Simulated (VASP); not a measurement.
# Nb3Te (Pm-3n) in VASP: single point with r2SCAN+U

Aim: the single point of Nb3Te with r2SCAN+U.

Program: VASP 6.6.1. These are calculated values, not measurements. Logs are shortened: lines on timing, memory, paths and dates and some standing lists are left out, and cuts for length are marked.

**1. The cell of the first run**

The structure is cubic, space group Pm-3n (No. 223). Conventional cell: a = 5.261 Å, b = 5.261 Å, c = 5.261 Å, α = 90.00°, β = 90.00°, γ = 90.00°. Te (site symmetry m-3) has 12 Nb at 2.94 Å within 3.9 Å. Nb (site symmetry -4m2) has 10 Nb at 2.63 to 3.22 Å and 4 Te at 2.94 Å within 3.5 Å.

**2. Single point, r2SCAN+U, collinear spin**

Contents of POSCAR:

```
Nb3Te
1.0
    5.2610000000      0.0000000000      0.0000000000
    0.0000000000      5.2610000000      0.0000000000
    0.0000000000      0.0000000000      5.2610000000
Te Nb
2 6
Direct
    0.0000000000      0.0000000000      0.0000000000
    0.5000000000      0.5000000000      0.5000000000
    0.2500000000      0.0000000000      0.5000000000
    0.5000000000      0.7500000000      0.0000000000
    0.7500000000      0.0000000000      0.5000000000
    0.5000000000      0.2500000000      0.0000000000
    0.0000000000      0.5000000000      0.7500000000
    0.0000000000      0.5000000000      0.2500000000
```

Contents of INCAR.step1:

```
PREC     = Accurate       # precision mode
ENCUT    = 520            # plane-wave cutoff, eV
ISMEAR   = -1             # smearing method
SIGMA    = 0.05           # smearing width, eV
LREAL    = False          # projectors in reciprocal space
LASPH    = True           # aspherical terms in the spheres
NELM     = 150            # most SCF steps
ISPIN    = 2              # spin polarisation
MAGMOM   = 0 0 0.075 0.075 0.075 0.075 0.075 0.075 # initial moments
NUPDOWN  = 0.45           # fixed moment
LMAXMIX  = 4              # l up to which the mixer works
LDAU     = True           # DFT+U
LDAUTYPE = 2            
LDAUL    = -1 2           # shell
LDAUU    = 0 0.7          # U, eV
LDAUJ    = 0 0          
NBANDS   = 59             # bands
GGA      = PE             # functional
ALGO     = Normal         # electronic algorithm
EDIFF    = 1E-4           # SCF threshold, eV
LWAVE    = True           # write WAVECAR
LCHARG   = False          # write CHGCAR
```

Contents of INCAR.step2:

```
PREC     = Accurate       # precision mode
ENCUT    = 520            # plane-wave cutoff, eV
EDIFF    = 1E-6           # SCF threshold, eV
ISMEAR   = -1             # smearing method
SIGMA    = 0.05           # smearing width, eV
LREAL    = False          # projectors in reciprocal space
LASPH    = True           # aspherical terms in the spheres
NELM     = 150            # most SCF steps
ALGO     = Normal         # electronic algorithm
ISIF     = 2              # what is computed and relaxed
LWAVE    = False          # write WAVECAR
LCHARG   = False          # write CHGCAR
ISPIN    = 2              # spin polarisation
MAGMOM   = 0 0 0.075 0.075 0.075 0.075 0.075 0.075 # initial moments
LORBIT   = 11             # projections on sites
NUPDOWN  = 0.45           # fixed moment
LMAXMIX  = 4              # l up to which the mixer works
LDAU     = True           # DFT+U
LDAUTYPE = 2            
LDAUL    = -1 2           # shell
LDAUU    = 0 0.7          # U, eV
LDAUJ    = 0 0          
LDAUPRINT= 1            
METAGGA  = R2SCAN         # meta-GGA
LMIXTAU  = True         
NBANDS   = 59             # bands
ISTART   = 1
```

Contents of KPOINTS:

```
regular mesh
0
Gamma
  4 4 4
```

Potentials or basis: VASP PAW PBE potentials, release 64 (Te, Nb_sv).

Run with:

```sh
cat potpaw_PBE.64/Te/POTCAR potpaw_PBE.64/Nb_sv/POTCAR > POTCAR
cp INCAR.step1 INCAR
mpirun -np 1 vasp_std > vasp.out
cp INCAR.step2 INCAR
mpirun -np 1 vasp_std > vasp.out
```

OUTCAR:

```text
PREC = Accurate
   ENCUT = 520
   EDIFF = 1E-6
   ISMEAR = -1
   LREAL = False
   LASPH = True
   NELM = 150
   ISIF = 2
   ISPIN = 2
   LORBIT = 11
   NUPDOWN = 0.45
   METAGGA = R2SCAN
   ISTART = 1

 ion  position               nearest neighbor table
   1  0.000  0.000  0.000-   3 2.94   4 2.94   5 2.94   6 2.94   7 2.94   8 2.94   3 2.94   5 2.94
                             7 2.94   8 2.94   4 2.94   6 2.94
   2  0.500  0.500  0.500-   3 2.94   4 2.94   5 2.94   6 2.94   7 2.94   8 2.94   4 2.94   6 2.94
                             3 2.94   5 2.94   7 2.94   8 2.94
   3  0.250  0.000  0.500-   5 2.63   5 2.63   1 2.94   1 2.94   2 2.94   2 2.94
   4  0.500  0.750  0.000-   6 2.63   6 2.63   1 2.94   2 2.94   2 2.94   1 2.94
   5  0.750  0.000  0.500-   3 2.63   3 2.63   1 2.94   1 2.94   2 2.94   2 2.94
   6  0.500  0.250  0.000-   4 2.63   4 2.63   1 2.94   2 2.94   2 2.94   1 2.94
   7  0.000  0.500  0.750-   8 2.63   8 2.63   1 2.94   2 2.94   1 2.94   2 2.94
   8  0.000  0.500  0.250-   7 2.63   7 2.63   1 2.94   2 2.94   1 2.94   2 2.94

  LATTYP: Found a simple cubic cell.
 ALAT       =     5.2610000000

  Lattice vectors:

 A1 = (   5.2610000000,   0.0000000000,   0.0000000000)
 A2 = (   0.0000000000,   5.2610000000,   0.0000000000)
 A3 = (   0.0000000000,   0.0000000000,   5.2610000000)

Analysis of symmetry for initial positions (statically):
=====================================================================
 Subroutine PRICEL returns:
 Original cell was already a primitive cell.

 Routine SETGRP: Setting up the symmetry group for a
 simple cubic supercell.

 Subroutine GETGRP returns: Found 48 space group operations
 (whereof 24 operations were pure point group operations)
 out of a pool of 48 trial point group operations.

The static configuration has the point symmetry T_h .
 The point group associated with its full space group is O_h .

Analysis of symmetry for dynamics (positions and initial velocities):
=====================================================================
 Subroutine PRICEL returns:
 Original cell was already a primitive cell.

 Routine SETGRP: Setting up the symmetry group for a
 simple cubic supercell.

 Subroutine GETGRP returns: Found 48 space group operations
 (whereof 24 operations were pure point group operations)
 out of a pool of 48 trial point group operations.

The dynamic configuration has the point symmetry T_h .
 The point group associated with its full space group is O_h .

Analysis of structural, dynamic, and magnetic symmetry:
=====================================================================
 Subroutine PRICEL returns:
 Original cell was already a primitive cell.

[... 351 lines left out ...]
  free energy    TOTEN  =      -197.70242175 eV

  energy without entropy =     -197.65794689  energy(sigma->0) =     -197.68018432

 E-fermi :  12.7179     XC(G=0): -13.3756

 val. band max:       12.7143520486   @ k =   0.5000   0.2500   0.2500
 cond. band min:      12.7356183940   @ k =   0.5000   0.5000   0.0000
 fundamental gap:      0.0212663455
 Fermi energy:        12.9978861163

 spin component 1

 k-point     1 :       0.0000    0.0000    0.0000
  band No.  band energies     occupation
      1     -44.1725      1.00000
      2     -44.0848      1.00000
      3     -44.0848      1.00000
      4     -43.8323      1.00000
      5     -43.8323      1.00000
      6     -43.8323      1.00000
[... 589 lines left out ...]
     56      15.3838      0.00000
     57      15.3838      0.00000
 Fermi energy:        12.7178909344

 spin component 2

 k-point     1 :       0.0000    0.0000    0.0000
  band No.  band energies     occupation
      1     -44.1274      1.00000
      2     -44.0396      1.00000
      3     -44.0396      1.00000
      4     -43.7890      1.00000
      5     -43.7890      1.00000
      6     -43.7890      1.00000
[... 589 lines left out ...]
     56      15.4455      0.00000
     57      15.4455      0.00000
 [bands above 57 left out]

------------------------ aborting loop because EDIFF is reached ----------------------------------------

  FORCE on cell =-STRESS in cart. coord.  units (eV):
  Direction    XX          YY          ZZ          XY          YZ          ZX
  --------------------------------------------------------------------------------------
  -------------------------------------------------------------------------------------
  Total        1.6388459      1.6388459      1.6388459     -0.0000000     -0.0000000      0.0000000
  in kB       18.0319956     18.0319956     18.0319956     -0.0000000     -0.0000000      0.0000000
  external PRESSURE =      18.0319956 kB  Pullay stress =       0.0000000 kB

 VOLUME and BASIS-vectors are now :
 -----------------------------------------------------------------------------
  energy-cutoff  :      520.00
  volume of cell :      145.61
      direct lattice vectors                 reciprocal lattice vectors
     5.261000000  0.000000000  0.000000000     0.190077932  0.000000000  0.000000000
     0.000000000  5.261000000  0.000000000     0.000000000  0.190077932  0.000000000
     0.000000000  0.000000000  5.261000000     0.000000000  0.000000000  0.190077932

 POSITION                                       TOTAL-FORCE (eV/Angst)
 -----------------------------------------------------------------------------------
      0.00000      0.00000      0.00000         0.000000     -0.000000      0.000000
      2.63050      2.63050      2.63050         0.000000     -0.000000      0.000000
      1.31525      0.00000      2.63050        -0.000000      0.000000      0.000000
      2.63050      3.94575      0.00000         0.000000      0.000000      0.000000
      3.94575      0.00000      2.63050         0.000000     -0.000000     -0.000000
      2.63050      1.31525      0.00000        -0.000000     -0.000000     -0.000000
      0.00000      2.63050      3.94575         0.000000      0.000000     -0.000000
      0.00000      2.63050      1.31525        -0.000000     -0.000000      0.000000
 -----------------------------------------------------------------------------------
    total drift:                                0.000000     -0.000000      0.000000

  FREE ENERGIE OF THE ION-ELECTRON SYSTEM (eV)
  ---------------------------------------------------
  free  energy   TOTEN  =      -197.7024217450 eV

  energy  without entropy=     -197.6579468883  energy(sigma->0) =     -197.68018432

 total charge

# of ion       s       p       d       tot
------------------------------------------
    1        1.304   2.007   0.200   3.510
    2        1.304   2.007   0.200   3.510
    3        2.169   6.002   2.530  10.701
    4        2.169   6.002   2.530  10.701
    5        2.169   6.002   2.530  10.701
    6        2.169   6.002   2.530  10.701
    7        2.169   6.002   2.530  10.701
    8        2.169   6.002   2.530  10.701
--------------------------------------------------
tot         15.621  40.028  15.579  71.228

 magnetization (x)

# of ion       s       p       d       tot
------------------------------------------
    1       -0.001  -0.002   0.005   0.002
    2       -0.001  -0.002   0.005   0.002
    3        0.000   0.002   0.052   0.054
    4        0.000   0.002   0.052   0.054
    5        0.000   0.002   0.052   0.054
    6        0.000   0.002   0.052   0.054
    7        0.000   0.002   0.052   0.054
    8        0.000   0.002   0.052   0.054
--------------------------------------------------
tot          0.001   0.008   0.320   0.330
```

OUTCAR.step1:

```text
PREC = Accurate
   ENCUT = 520
   ISMEAR = -1
   LREAL = False
   LASPH = True
   NELM = 150
[... 1457 lines left out ...]
      2.63050      1.31525      0.00000         0.000000     -0.000000      0.000000
      0.00000      2.63050      3.94575         0.000000      0.000000     -0.000000
      0.00000      2.63050      1.31525        -0.000000     -0.000000      0.000000
 -----------------------------------------------------------------------------------
    total drift:                                0.000000     -0.000000      0.000000

  FREE ENERGIE OF THE ION-ELECTRON SYSTEM (eV)
  ---------------------------------------------------
  free  energy   TOTEN  =       -64.9026252598 eV

  energy  without entropy=      -64.8599603755  energy(sigma->0) =      -64.88129282
```

OSZICAR.step1:

```text
N       E                     dE             d eps       ncg     rms          rms(c)
DAV:   1     0.114175358361E+04    0.11418E+04   -0.46954E+04  2360   0.155E+03
DAV:   2     0.332856726057E+02   -0.11085E+04   -0.10787E+04  2837   0.644E+02
DAV:   3    -0.594021605216E+02   -0.92688E+02   -0.90016E+02  3920   0.136E+02
DAV:   4    -0.667682298293E+02   -0.73661E+01   -0.72696E+01  4112   0.340E+01
DAV:   5    -0.672048385505E+02   -0.43661E+00   -0.43431E+00  3941   0.830E+00    0.175E+01
DAV:   6    -0.652655516155E+02    0.19393E+01   -0.37348E+00  3456   0.112E+01    0.695E+00
DAV:   7    -0.648947139487E+02    0.37084E+00   -0.16611E+00  3669   0.652E+00    0.230E+00
DAV:   8    -0.648995285027E+02   -0.48146E-02   -0.14245E-01  3928   0.149E+00    0.150E+00
DAV:   9    -0.649018813935E+02   -0.23529E-02   -0.12787E-02  3285   0.703E-01    0.502E-01
DAV:  10    -0.649024622455E+02   -0.58085E-03   -0.33164E-03  3944   0.360E-01    0.178E-01
DAV:  11    -0.649026095072E+02   -0.14726E-03   -0.29435E-04  2432   0.106E-01    0.620E-02
DAV:  12    -0.649026252598E+02   -0.15753E-04   -0.76849E-05  1920   0.689E-02
   1 F= -.64902625E+02 E0= -.64881293E+02  d E =-.426649E-01  mag=     0.4500
```

It took 5.8 min on 1 thread of AMD EPYC 9R45 (Zen 5), shared host; peak memory 0.35 GiB.

Results:

* Free energy: -197.7024 eV
* Pressure: 1.8 GPa
* Net moment: 0.45 μB per cell
* Site moments: Te +0.00; Nb +0.05 μB
* Valence electrons inside the program's atomic spheres: Te 3.51; Nb 10.70

Eigenvalues of the final occupation matrices:
```
    site  spin  trace               eigenvalues
site 3 d     1   1.31  0.21 0.23 0.23 0.28 0.36
site 3 d     2   1.26  0.20 0.22 0.22 0.28 0.34
site 4 d     1   1.31  0.21 0.23 0.23 0.28 0.36
site 4 d     2   1.26  0.20 0.22 0.22 0.28 0.34
site 5 d     1   1.31  0.21 0.23 0.23 0.28 0.36
site 5 d     2   1.26  0.20 0.22 0.22 0.28 0.34
site 6 d     1   1.31  0.21 0.23 0.23 0.28 0.36
site 6 d     2   1.26  0.20 0.22 0.22 0.28 0.34
site 7 d     1   1.31  0.21 0.23 0.23 0.28 0.36
site 7 d     2   1.26  0.20 0.22 0.22 0.28 0.34
site 8 d     1   1.31  0.21 0.23 0.23 0.28 0.36
site 8 d     2   1.26  0.20 0.22 0.22 0.28 0.34
```

Caveat: the PAW data sets were made with another functional, which shifts forces and pressure a little; spin-orbit coupling is left out, which moves the levels of the heavy elements; the total moment is fixed, so each spin has its own Fermi level and the state may be an excited one; the U is typed as a test and isn't derived for this compound.
